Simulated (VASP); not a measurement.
# TiRh (Pm-3m) in VASP: further runs, part 2 of 2

VASP 6.6.1.

## (3) Single point, PBEsol

INCAR reads:

```
  PREC = Accurate
  ENCUT = 520
  EDIFF = 1E-7
  ISMEAR = -1
  SIGMA = 0.1
  LREAL = F
  LASPH = T
  NELM = 100
  ALGO = Normal
  ISIF = 2
  LWAVE = F
  LCHARG = F
  GGA = PS
  NBANDS = 20
```

KPOINTS reads:

```
Automatic mesh
0
Gamma
  10 10 10
```

POSCAR reads:

```
TiRh
1.0
    3.0719811459      0.0000000000      0.0000000000
    0.0000000000      3.0719811459      0.0000000000
    0.0000000000      0.0000000000      3.0719811459
Ti Rh
1 1
Direct
    0.5000000000      0.5000000000      0.5000000000
    0.0000000000      0.0000000000      0.0000000000
```

Potentials or basis: VASP PAW PBE potentials, release 64 (Ti_sv, Rh_pv).

On the command line:

```sh
cat potpaw_PBE.64/Ti_sv/POTCAR potpaw_PBE.64/Rh_pv/POTCAR > POTCAR
mpirun -np 1 vasp_std > vasp.out
```

OUTCAR:

```text
PREC = Accurate
   ENCUT = 520
   EDIFF = 1E-7
   ISMEAR = -1
   LREAL = F
   LASPH = T
   NELM = 100
   ISIF = 2
   GGA = PS

 ion  position               nearest neighbor table
   1  0.500  0.500  0.500-   2 2.66   2 2.66   2 2.66   2 2.66   2 2.66   2 2.66   2 2.66   2 2.66

   2  0.000  0.000  0.000-   1 2.66   1 2.66   1 2.66   1 2.66   1 2.66   1 2.66   1 2.66   1 2.66

  LATTYP: Found a simple cubic cell.
 ALAT       =     3.0719811459

  Lattice vectors:

 A1 = (   3.0719811459,   0.0000000000,   0.0000000000)
 A2 = (   0.0000000000,   3.0719811459,   0.0000000000)
 A3 = (   0.0000000000,   0.0000000000,   3.0719811459)

Analysis of symmetry for initial positions (statically):
=====================================================================
 Subroutine PRICEL returns:
 Original cell was already a primitive cell.

 Routine SETGRP: Setting up the symmetry group for a
 simple cubic supercell.

 Subroutine GETGRP returns: Found 48 space group operations
 (whereof 48 operations were pure point group operations)
 out of a pool of 48 trial point group operations.

The static configuration has the point symmetry O_h .

Analysis of symmetry for dynamics (positions and initial velocities):
=====================================================================
 Subroutine PRICEL returns:
 Original cell was already a primitive cell.

 Routine SETGRP: Setting up the symmetry group for a
 simple cubic supercell.

 Subroutine GETGRP returns: Found 48 space group operations
 (whereof 48 operations were pure point group operations)
 out of a pool of 48 trial point group operations.

The dynamic configuration has the point symmetry O_h .

 Subroutine INISYM returns: Found 48 space group operations
 (whereof 48 operations are pure point group operations),
[... 108 lines left out ...]
   NUPDOWN=      -1.0000    fix difference up-down
   EMIN   =  10.00;   EMAX   =-10.00  energy-range for DOS
   EFERMI =   0.00;   METHOD = LEGACY
   ISMEAR =    -1;   SIGMA  =   0.10  broadening in eV -4-tet -1-fermi 0-gaus
   EFERMI_NEDOS =   21; number of points for ismear=-14 and -15
   IALGO  =     38    algorithm
   IMIX   =      4    mixing-type and parameters
     AMIX     =   0.40;   BMIX     =  1.00
     AMIX_MAG =   1.60;   BMIX_MAG =  1.00
  volume/ion in A,a.u.               =      14.50        97.82
  Fermi-wavevector in a.u.,A,eV,Ry     =   1.598739  3.021178 34.776029  2.555966
  Thomas-Fermi vector in A             =   2.696141
   LORBIT       =      0    0 simple, 1 ext, 2 COOP (PROOUT), +10 PAW based schemes
   GGA     = PS    functional components
   LHFCALC =     F    Hartree Fock is set to
   AEXX    =    0.0000 exact exchange contribution
   IVDW    =     0    specifies the selected vdW correction
   LEPSILON=     F    determine dielectric tensor
   LRPA    =     F    only Hartree local field effects (RPA)
 non-spin polarized calculation
  energy-cutoff  :      520.00
  volume of cell :       28.99
 maximum number of plane-waves:       804
 NGX is ok and might be reduce to    24
   NGX = 11   NGY = 11   NGZ = 11

 number of electron      27.0000016 magnetization

 Free energy of the ion-electron system (eV)
  ---------------------------------------------------
  ext. energy  EPLUGINS =         0.00000000
  ---------------------------------------------------
  free energy    TOTEN  =       -17.96664495 eV

  energy without entropy =      -17.87905174  energy(sigma->0) =      -17.92284835

 E-fermi :  11.1537     XC(G=0): -13.2073

 val. band max:       11.1380734082   @ k =   0.5000   0.2000   0.2000
 cond. band min:      11.1560333232   @ k =   0.5000   0.4000   0.3000
 fundamental gap:      0.0179599150
 Fermi energy:        11.1536588100

 k-point     1 :       0.0000    0.0000    0.0000
  band No.  band energies     occupation
      1     -46.1502      2.00000
      2     -35.6800      2.00000
      3     -35.6800      2.00000
      4     -35.6800      2.00000
      5     -22.3752      2.00000
      6     -22.3752      2.00000
[... 541 lines left out ...]
     19      16.3804      0.00000
     20      22.5516      0.00000

 [... further k-points ...]

------------------------ aborting loop because EDIFF is reached ----------------------------------------

  FORCE on cell =-STRESS in cart. coord.  units (eV):
  Direction    XX          YY          ZZ          XY          YZ          ZX
  --------------------------------------------------------------------------------------
  -------------------------------------------------------------------------------------
  Total       -0.0096149     -0.0096149     -0.0096149      0.0000000      0.0000000      0.0000000
  in kB       -0.5313716     -0.5313716     -0.5313716      0.0000000      0.0000000      0.0000000
  external PRESSURE =      -0.5313716 kB  Pullay stress =       0.0000000 kB

 VOLUME and BASIS-vectors are now :
 -----------------------------------------------------------------------------
  energy-cutoff  :      520.00
  volume of cell :       28.99
      direct lattice vectors                 reciprocal lattice vectors
     3.071981146  0.000000000  0.000000000     0.325522831  0.000000000  0.000000000
     0.000000000  3.071981146  0.000000000     0.000000000  0.325522831  0.000000000
     0.000000000  0.000000000  3.071981146     0.000000000  0.000000000  0.325522831

 POSITION                                       TOTAL-FORCE (eV/Angst)
 -----------------------------------------------------------------------------------
      1.53599      1.53599      1.53599         0.000000      0.000000      0.000000
      0.00000      0.00000      0.00000         0.000000      0.000000      0.000000
 -----------------------------------------------------------------------------------
    total drift:                                0.000000      0.000000     -0.000000

  FREE ENERGIE OF THE ION-ELECTRON SYSTEM (eV)
  ---------------------------------------------------
  free  energy   TOTEN  =       -17.9666449546 eV

  energy  without entropy=      -17.8790517418  energy(sigma->0) =      -17.92284835
```

OSZICAR:

```text
N       E                     dE             d eps       ncg     rms          rms(c)
DAV:   1     0.298776986710E+03    0.29878E+03   -0.15048E+04  2248   0.161E+03
DAV:   2    -0.123562598360E+01   -0.30001E+03   -0.29158E+03  2344   0.477E+02
DAV:   3    -0.196684489532E+02   -0.18433E+02   -0.18151E+02  3776   0.109E+02
DAV:   4    -0.202607524175E+02   -0.59230E+00   -0.59077E+00  2640   0.152E+01
DAV:   5    -0.202781346024E+02   -0.17382E-01   -0.17381E-01  2976   0.217E+00    0.133E+01
DAV:   6    -0.190403224444E+02    0.12378E+01   -0.12469E+01  2348   0.312E+01    0.114E+01
DAV:   7    -0.182780615741E+02    0.76226E+00   -0.11783E+01  2536   0.231E+01    0.443E+00
DAV:   8    -0.179616683098E+02    0.31639E+00   -0.10323E+00  2608   0.855E+00    0.119E+00
DAV:   9    -0.179743594103E+02   -0.12691E-01   -0.10908E-01  2828   0.230E+00    0.916E-01
DAV:  10    -0.179666731467E+02    0.76863E-02   -0.41939E-02  2540   0.158E+00    0.116E-01
DAV:  11    -0.179668663142E+02   -0.19317E-03   -0.76019E-04  2612   0.279E-01    0.131E-01
DAV:  12    -0.179666455953E+02    0.22072E-03   -0.98486E-04  2640   0.201E-01    0.156E-02
DAV:  13    -0.179666455690E+02    0.26331E-07   -0.13468E-05  2532   0.337E-02    0.713E-03
DAV:  14    -0.179666450514E+02    0.51758E-06   -0.80344E-07  2884   0.578E-03    0.263E-03
DAV:  15    -0.179666449546E+02    0.96833E-07   -0.21589E-07  2264   0.448E-03
   1 F= -.17966645E+02 E0= -.17922848E+02  d E =-.875932E-01
```

Run time: 12 s. Hardware: 1 thread of Intel Xeon Platinum 8559C (Emerald Rapids), shared host; peak memory 0.16 GiB.

Results:

| Item | Value |
| --- | --- |
| Free energy | -17.9666 eV |
| Pressure | -0.1 GPa |
| Band gap on the k mesh | zero (an odd number of electrons rules out a gap without spin polarisation) |

Levels at points of the mesh, in eV from the Fermi level:
```csv
k point,band 11,band 12,band 13,band 14,band 15,band 16
"(0.00, 0.00, 0.00)",-2.46,-2.46,-2.46,0.81,0.81,2.58
"(0.50, 0.00, 0.00)",-2.76,-2.76,-1.77,-1.22,0.28,0.28
"(0.50, 0.50, 0.00)",-3.81,-0.87,-0.05,0.71,0.71,1.23
"(0.50, 0.50, 0.50)",-1.91,-1.91,-1.91,-0.80,-0.80,2.53
```

Caveat: the PAW data sets were made with another functional, which shifts forces and pressure a little.

## (4) Single point, PBEsol, non-collinear spin, zero start, spin-orbit coupling

INCAR reads:

```
SYSTEM = TiRh
PREC = Accurate ; ENCUT = 520
EDIFF = 1E-6 ; ISMEAR = -1
SIGMA = 0.1 ; LREAL = .False.
LASPH = .True. ; NELM = 150
ALGO = Normal ; ISIF = 2
LWAVE = .False. ; LCHARG = .True.
MAGMOM = 0 0 0 0 0 0 ; LORBIT = 11
LSORBIT = .True. ; GGA_COMPAT = .False.
LORBMOM = .True. ; LMAXMIX = 4
GGA = PS ; LVHAR = .True.
NBANDS = 39
```

KPOINTS reads:

```
Automatic mesh
0
Gamma
  10 10 10
  0 0 0
```

POSCAR is that of step 3.

Potentials or basis: VASP PAW PBE potentials, release 64 (Ti_sv, Rh_pv).

On the command line:

```sh
cat potpaw_PBE.64/Ti_sv/POTCAR potpaw_PBE.64/Rh_pv/POTCAR > POTCAR
mpirun -np 1 vasp_ncl > vasp.out
```

OUTCAR:

```text
SYSTEM = TiRh
   PREC = Accurate
   ENCUT = 520
   EDIFF = 1E-6
   ISMEAR = -1
   LREAL = .False.
   LASPH = .True.
   NELM = 150
   ISIF = 2
   LORBIT = 11
   LSORBIT = .True.
   GGA = PS

 ion  position               nearest neighbor table
   1  0.500  0.500  0.500-   2 2.66   2 2.66   2 2.66   2 2.66   2 2.66   2 2.66   2 2.66   2 2.66

   2  0.000  0.000  0.000-   1 2.66   1 2.66   1 2.66   1 2.66   1 2.66   1 2.66   1 2.66   1 2.66

  LATTYP: Found a simple cubic cell.
 ALAT       =     3.0719811459

  Lattice vectors:

 A1 = (   3.0719811459,   0.0000000000,   0.0000000000)
 A2 = (   0.0000000000,   3.0719811459,   0.0000000000)
 A3 = (   0.0000000000,   0.0000000000,   3.0719811459)

Analysis of symmetry for initial positions (statically):
=====================================================================
 Subroutine PRICEL returns:
 Original cell was already a primitive cell.

 Routine SETGRP: Setting up the symmetry group for a
 simple cubic supercell.

 Subroutine GETGRP returns: Found 48 space group operations
 (whereof 48 operations were pure point group operations)
[... 1273 lines left out ...]
     0.0000000     0.0000000     0.0000000     0.0000000     0.0000000     0.0000000     0.0000000
     0.0000000     0.0000000     0.0000000     0.0000000     0.0000000     0.0000000     0.0000000
     0.0000000     0.0000000     0.0000000     0.0000000     0.0000000     0.0000000     0.0000000
     0.0000000     0.0000000     0.0000000     0.0000000     0.0000000     0.0000000     0.0000000
     0.0000000     0.0000000     0.0000000     0.0000000     0.0000000     0.0000000     0.0000000

 Ion:    2  E_soc:     -0.3061462
 l=   1
     0.0000000    -0.0417969    -0.0417969
    -0.0417969     0.0000000    -0.0417969
    -0.0417969    -0.0417969     0.0000000
 l=   2
     0.0000000    -0.0014028     0.0000000    -0.0014028    -0.0078246
    -0.0014028     0.0000000    -0.0058685    -0.0014028    -0.0019562
     0.0000000    -0.0058685     0.0000000    -0.0058685     0.0000000
    -0.0014028    -0.0014028    -0.0058685     0.0000000    -0.0019562
    -0.0078246    -0.0019562     0.0000000    -0.0019562     0.0000000
 l=   3
     0.0000000     0.0000000     0.0000000     0.0000000     0.0000000     0.0000000     0.0000000
     0.0000000     0.0000000     0.0000000     0.0000000     0.0000000     0.0000000     0.0000000
     0.0000000     0.0000000     0.0000000     0.0000000     0.0000000     0.0000000     0.0000000
     0.0000000     0.0000000     0.0000000     0.0000000     0.0000000     0.0000000     0.0000000
     0.0000000     0.0000000     0.0000000     0.0000000     0.0000000     0.0000000     0.0000000
     0.0000000     0.0000000     0.0000000     0.0000000     0.0000000     0.0000000     0.0000000
     0.0000000     0.0000000     0.0000000     0.0000000     0.0000000     0.0000000     0.0000000

 total charge

# of ion       s       p       d       tot
------------------------------------------
    1        2.246   6.181   1.854  10.281
    2        0.452   6.282   7.190  13.924
--------------------------------------------------
tot          2.698  12.464   9.044  24.205

 magnetization (x)

# of ion       s       p       d       tot
------------------------------------------
    1       -0.000   0.000   0.000   0.000
    2       -0.000  -0.000  -0.000  -0.000
--------------------------------------------------
tot         -0.000   0.000   0.000  -0.000

 magnetization (y)

# of ion       s       p       d       tot
------------------------------------------
    1        0.000  -0.000  -0.000  -0.000
    2        0.000   0.000   0.000   0.000
--------------------------------------------------
tot          0.000  -0.000  -0.000   0.000

 magnetization (z)

# of ion       s       p       d       tot
------------------------------------------
    1       -0.000   0.000   0.000   0.000
    2        0.000   0.000   0.000   0.000
--------------------------------------------------
tot          0.000   0.000   0.000   0.000
```

stdout:

```text
POSCAR found type information on POSCAR TiRh
 POSCAR found :  2 types and       2 ions
 scaLAPACK will be used
 -----------------------------------------------------------------------------
|                                                                             |
|                                                                             |
|     You enforced a specific xc type in the INCAR file but a different       |
|     I HOPE YOU KNOW WHAT YOU ARE DOING!                                     |
|                                                                             |
 -----------------------------------------------------------------------------

 LDA part: xc-table for (Slater+PW92), standard interpolation
 POSCAR, INCAR and KPOINTS ok, starting setup
 FFT: planning ... GRIDC
 FFT: planning ... GRID_SOFT
 FFT: planning ... GRID
 WAVECAR not read
 entering main loop
```

It took 51 s on 1 thread of Intel Xeon Platinum 8559C (Emerald Rapids), shared host; peak memory 0.25 GiB.

What came out:

```yaml
Free_energy: -18.1262 eV
Pressure: 0.1 GPa
Net_moment: 0.00 μB per cell
Valence_electrons_inside_the_program's_atomic_spheres: Ti 10.28; Rh 13.92
```

Moments on the atoms (μB; x, y, z):
```
Ti  0.00 0.00 0.00
Rh  0.00 0.00 0.00
```

Caveat: the PAW data sets were made with another functional, which shifts forces and pressure a little.
